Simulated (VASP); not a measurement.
# BiO (R3m) in VASP: a series of runs, part 2 of 2

VASP 6.6.1.

**3. Single point, r2SCAN**

Contents of POSCAR:

```
BiO
1.0
    1.9998985427      1.1546419620      3.1223286876
   -1.9998985427      1.1546419620      3.1223286876
    0.0000000000     -2.3092839240      3.1223286876
Bi O
1 1
Direct
    0.0072720000      0.0072720000      0.0072720000
    0.2677280000      0.2677280000      0.2677280000
```

Contents of INCAR.step1:

```
SYSTEM = BiO
PREC = Accurate
ENCUT = 520
ISMEAR = 0
SIGMA = 0.1
LREAL = .False.
LASPH = .True.
NELM = 60
NBANDS = 18
GGA = PE
ALGO = Normal
EDIFF = 1E-4
LWAVE = .True.
LCHARG = .False.
```

Contents of INCAR.step2:

```
SYSTEM = BiO
PREC = Accurate
ENCUT = 520
EDIFF = 1E-6
ISMEAR = 0
SIGMA = 0.1
LREAL = .False.
LASPH = .True.
NELM = 60
ALGO = Normal
ISIF = 2
LWAVE = .False.
LCHARG = .False.
METAGGA = R2SCAN
LMIXTAU = .True.
NBANDS = 18
ISTART = 1
```

Contents of KPOINTS:

```
Automatic mesh
0
Gamma
  6 6 6
  0 0 0
```

Potentials or basis: VASP PAW PBE potentials, release 64 (Bi_d, O).

Launch:

```sh
> cat potpaw_PBE.64/Bi_d/POTCAR potpaw_PBE.64/O/POTCAR > POTCAR
> cp INCAR.step1 INCAR
> mpirun -np 1 vasp_std > vasp.out
> cp INCAR.step2 INCAR
> mpirun -np 1 vasp_std > vasp.out
```

OUTCAR:

```text
SYSTEM = BiO
   PREC = Accurate
   ENCUT = 520
   EDIFF = 1E-6
   ISMEAR = 0
   LREAL = .False.
   LASPH = .True.
   NELM = 60
   ISIF = 2
   METAGGA = R2SCAN
   ISTART = 1

 ion  position               nearest neighbor table
   1  0.007  0.007  0.007-   2 2.41   2 2.41   2 2.41   2 2.44
   2  0.268  0.268  0.268-   1 2.41   1 2.41   1 2.41   1 2.44

  LATTYP: Found a trigonal (rhomboedric) cell.
 ALAT       =     3.8835201396
 COS(alpha) =     0.4696106438

  Lattice vectors:

 A1 = (   1.9998985427,   1.1546419620,   3.1223286876)
 A2 = (  -1.9998985427,   1.1546419620,   3.1223286876)
 A3 = (   0.0000000000,  -2.3092839240,   3.1223286876)

Analysis of symmetry for initial positions (statically):
=====================================================================
 Subroutine PRICEL returns:
 Original cell was already a primitive cell.

 Routine SETGRP: Setting up the symmetry group for a
 trigonal (rhombohedral) supercell.

 Subroutine GETGRP returns: Found  6 space group operations
 (whereof  6 operations were pure point group operations)
 out of a pool of 12 trial point group operations.

The static configuration has the point symmetry C_3v.

Analysis of symmetry for dynamics (positions and initial velocities):
=====================================================================
 Subroutine PRICEL returns:
 Original cell was already a primitive cell.

 Routine SETGRP: Setting up the symmetry group for a
 trigonal (rhombohedral) supercell.

 Subroutine GETGRP returns: Found  6 space group operations
 (whereof  6 operations were pure point group operations)
 out of a pool of 12 trial point group operations.

The dynamic configuration has the point symmetry C_3v.

 Subroutine INISYM returns: Found  6 space group operations
 (whereof  6 operations are pure point group operations),
 and found     1 'primitive' translations

----------------------------------------------------------------------------------------

[... 111 lines left out ...]
     AMIX     =   0.40;   BMIX     =  1.00
     AMIX_MAG =   1.60;   BMIX_MAG =  1.00
  volume/ion in A,a.u.               =      21.63       145.97
  Fermi-wavevector in a.u.,A,eV,Ry     =   1.286628  2.431374 22.523229  1.655411
  Thomas-Fermi vector in A             =   2.418691
   LORBIT       =      0    0 simple, 1 ext, 2 COOP (PROOUT), +10 PAW based schemes
   METAGGA = R2SCAN    functional components
   LHFCALC =     F    Hartree Fock is set to
   AEXX    =    0.0000 exact exchange contribution
   IVDW    =     0    specifies the selected vdW correction
   LEPSILON=     F    determine dielectric tensor
   LRPA    =     F    only Hartree local field effects (RPA)
 non-spin polarized calculation
 Gauss-broadening in eV      SIGMA  =   0.10
  energy-cutoff  :      520.00
  volume of cell :       43.26
 maximum number of plane-waves:      1182
 NGX is ok and might be reduce to    30
   NGX = 15   NGY = 15   NGZ = 15

 number of electron      21.0000002 magnetization

 Free energy of the ion-electron system (eV)
  ---------------------------------------------------
  ext. energy  EPLUGINS =         0.00000000
  ---------------------------------------------------
  free energy    TOTEN  =       -65.37159428 eV

  energy without entropy =      -65.36502015  energy(sigma->0) =      -65.36830721

 E-fermi :   6.6338     XC(G=0): -10.3890

 val. band max:        6.6334332452   @ k =   0.5000   0.1667   0.0000
 cond. band min:       6.7505107258   @ k =  -0.1667   0.5000   0.1667
 fundamental gap:      0.1170774806
 Fermi energy:         6.6338467582

 k-point     1 :       0.0000    0.0000    0.0000
  band No.  band energies     occupation
      1     -18.0684      2.00000
      2     -18.0684      2.00000
      3     -18.0469      2.00000
      4     -18.0264      2.00000
      5     -18.0264      2.00000
      6     -14.2605      2.00000
[... 481 lines left out ...]
      5     -17.9913      2.00000
      6     -13.3493      2.00000
[... 10 lines left out ...]
     17      20.0652      0.00000
     18      22.2019      0.00000

 [... further k-points ...]

------------------------ aborting loop because EDIFF is reached ----------------------------------------

  FORCE on cell =-STRESS in cart. coord.  units (eV):
  Direction    XX          YY          ZZ          XY          YZ          ZX
  --------------------------------------------------------------------------------------
  -------------------------------------------------------------------------------------
  Total       -0.4296606     -0.4296606     -0.4584016      0.0000000      0.0000000      0.0000000
  in kB      -15.9129605    -15.9129605    -16.9774157      0.0000000      0.0000000      0.0000000
  external PRESSURE =     -16.2677789 kB  Pullay stress =       0.0000000 kB

 VOLUME and BASIS-vectors are now :
 -----------------------------------------------------------------------------
  energy-cutoff  :      520.00
  volume of cell :       43.26
      direct lattice vectors                 reciprocal lattice vectors
     1.999898543  1.154641962  3.122328688     0.250012683  0.144344890  0.106757925
    -1.999898543  1.154641962  3.122328688    -0.250012683  0.144344890  0.106757925
     0.000000000 -2.309283924  3.122328688     0.000000000 -0.288689779  0.106757925

 POSITION                                       TOTAL-FORCE (eV/Angst)
 -----------------------------------------------------------------------------------
      0.00000      0.00000      0.06812         0.000000      0.000000      0.022920
      0.00000      0.00000      2.50780         0.000000      0.000000     -0.022920
 -----------------------------------------------------------------------------------
    total drift:                               -0.000000     -0.000000      0.000531

  FREE ENERGIE OF THE ION-ELECTRON SYSTEM (eV)
  ---------------------------------------------------
  free  energy   TOTEN  =       -65.3715942782 eV

  energy  without entropy=      -65.3650201500  energy(sigma->0) =      -65.36830721
```

OSZICAR.step1:

```text
N       E                     dE             d eps       ncg     rms          rms(c)
DAV:   1     0.189320925132E+03    0.18932E+03   -0.10866E+04  1152   0.133E+03
DAV:   2     0.463721229586E+01   -0.18468E+03   -0.17723E+03  1228   0.367E+02
DAV:   3    -0.116722060508E+02   -0.16309E+02   -0.16191E+02  1432   0.112E+02
DAV:   4    -0.120311704889E+02   -0.35896E+00   -0.35874E+00  1366   0.176E+01
DAV:   5    -0.120434976218E+02   -0.12327E-01   -0.12326E-01  1624   0.313E+00    0.887E+00
DAV:   6    -0.102930863484E+02    0.17504E+01   -0.17308E+01  1588   0.359E+01    0.556E+00
DAV:   7    -0.991187680215E+01    0.38121E+00   -0.29272E+00  1312   0.920E+00    0.145E+00
DAV:   8    -0.992159808775E+01   -0.97213E-02   -0.40669E-01  1228   0.467E+00    0.125E+00
DAV:   9    -0.989707484429E+01    0.24523E-01   -0.40929E-02  1232   0.152E+00    0.161E-01
DAV:  10    -0.989764369939E+01   -0.56886E-03   -0.65071E-03  1246   0.480E-01    0.202E-01
DAV:  11    -0.989714430199E+01    0.49940E-03   -0.16430E-03  1246   0.235E-01    0.272E-02
DAV:  12    -0.989714562833E+01   -0.13263E-05   -0.59730E-05   728   0.519E-02
   1 F= -.98971456E+01 E0= -.98941106E+01  d E =-.607003E-02
```

It took 1.8 min on 1 thread of Intel Xeon Platinum 8259CL at 2.50GHz (Skylake/Cascade Lake), shared host; peak memory 0.18 GiB.

What came out:

```yaml
Free_energy: -65.3716 eV
Pressure: -1.6 GPa
Largest_force: 0.023 eV/Å
Band_gap_on_the_k_mesh: none (metal or under the smearing width)
```

Forces in eV/Å, atoms in the order of the input:
```
Bi   0.000  0.000  0.023
O    0.000  0.000 -0.023
```

Stress tensor (GPa, compression positive):
```
-1.59  0.00  0.00
 0.00 -1.59  0.00
 0.00  0.00 -1.70
```

Levels at points of the mesh, in eV from the Fermi level:
| k point | band 7 | band 8 | band 9 | band 10 | band 11 | band 12 | band 13 | band 14 |
| --- | --- | --- | --- | --- | --- | --- | --- | --- |
| (0.00, 0.00, 0.00) | -10.77 | -4.66 | -4.66 | -4.41 | 2.22 | 2.22 | 2.51 | 5.67 |
| (0.50, 0.00, 0.00) | -11.91 | -5.19 | -4.93 | -4.82 | 0.18 | 2.61 | 2.97 | 6.95 |
| (0.50, 0.50, 0.00) | -11.92 | -6.05 | -5.77 | -2.93 | -2.04 | 3.34 | 3.35 | 4.83 |
| (0.50, 0.50, 0.50) | -11.49 | -5.38 | -5.20 | -5.20 | 0.38 | 2.42 | 2.42 | 6.63 |

Caveat: the PAW data sets were made with another functional, which shifts forces and pressure a little; spin-orbit coupling is left out, which moves the levels of the heavy elements; an odd number of electrons without spin polarisation forces a metal; a magnetic or distorted state may lie lower.
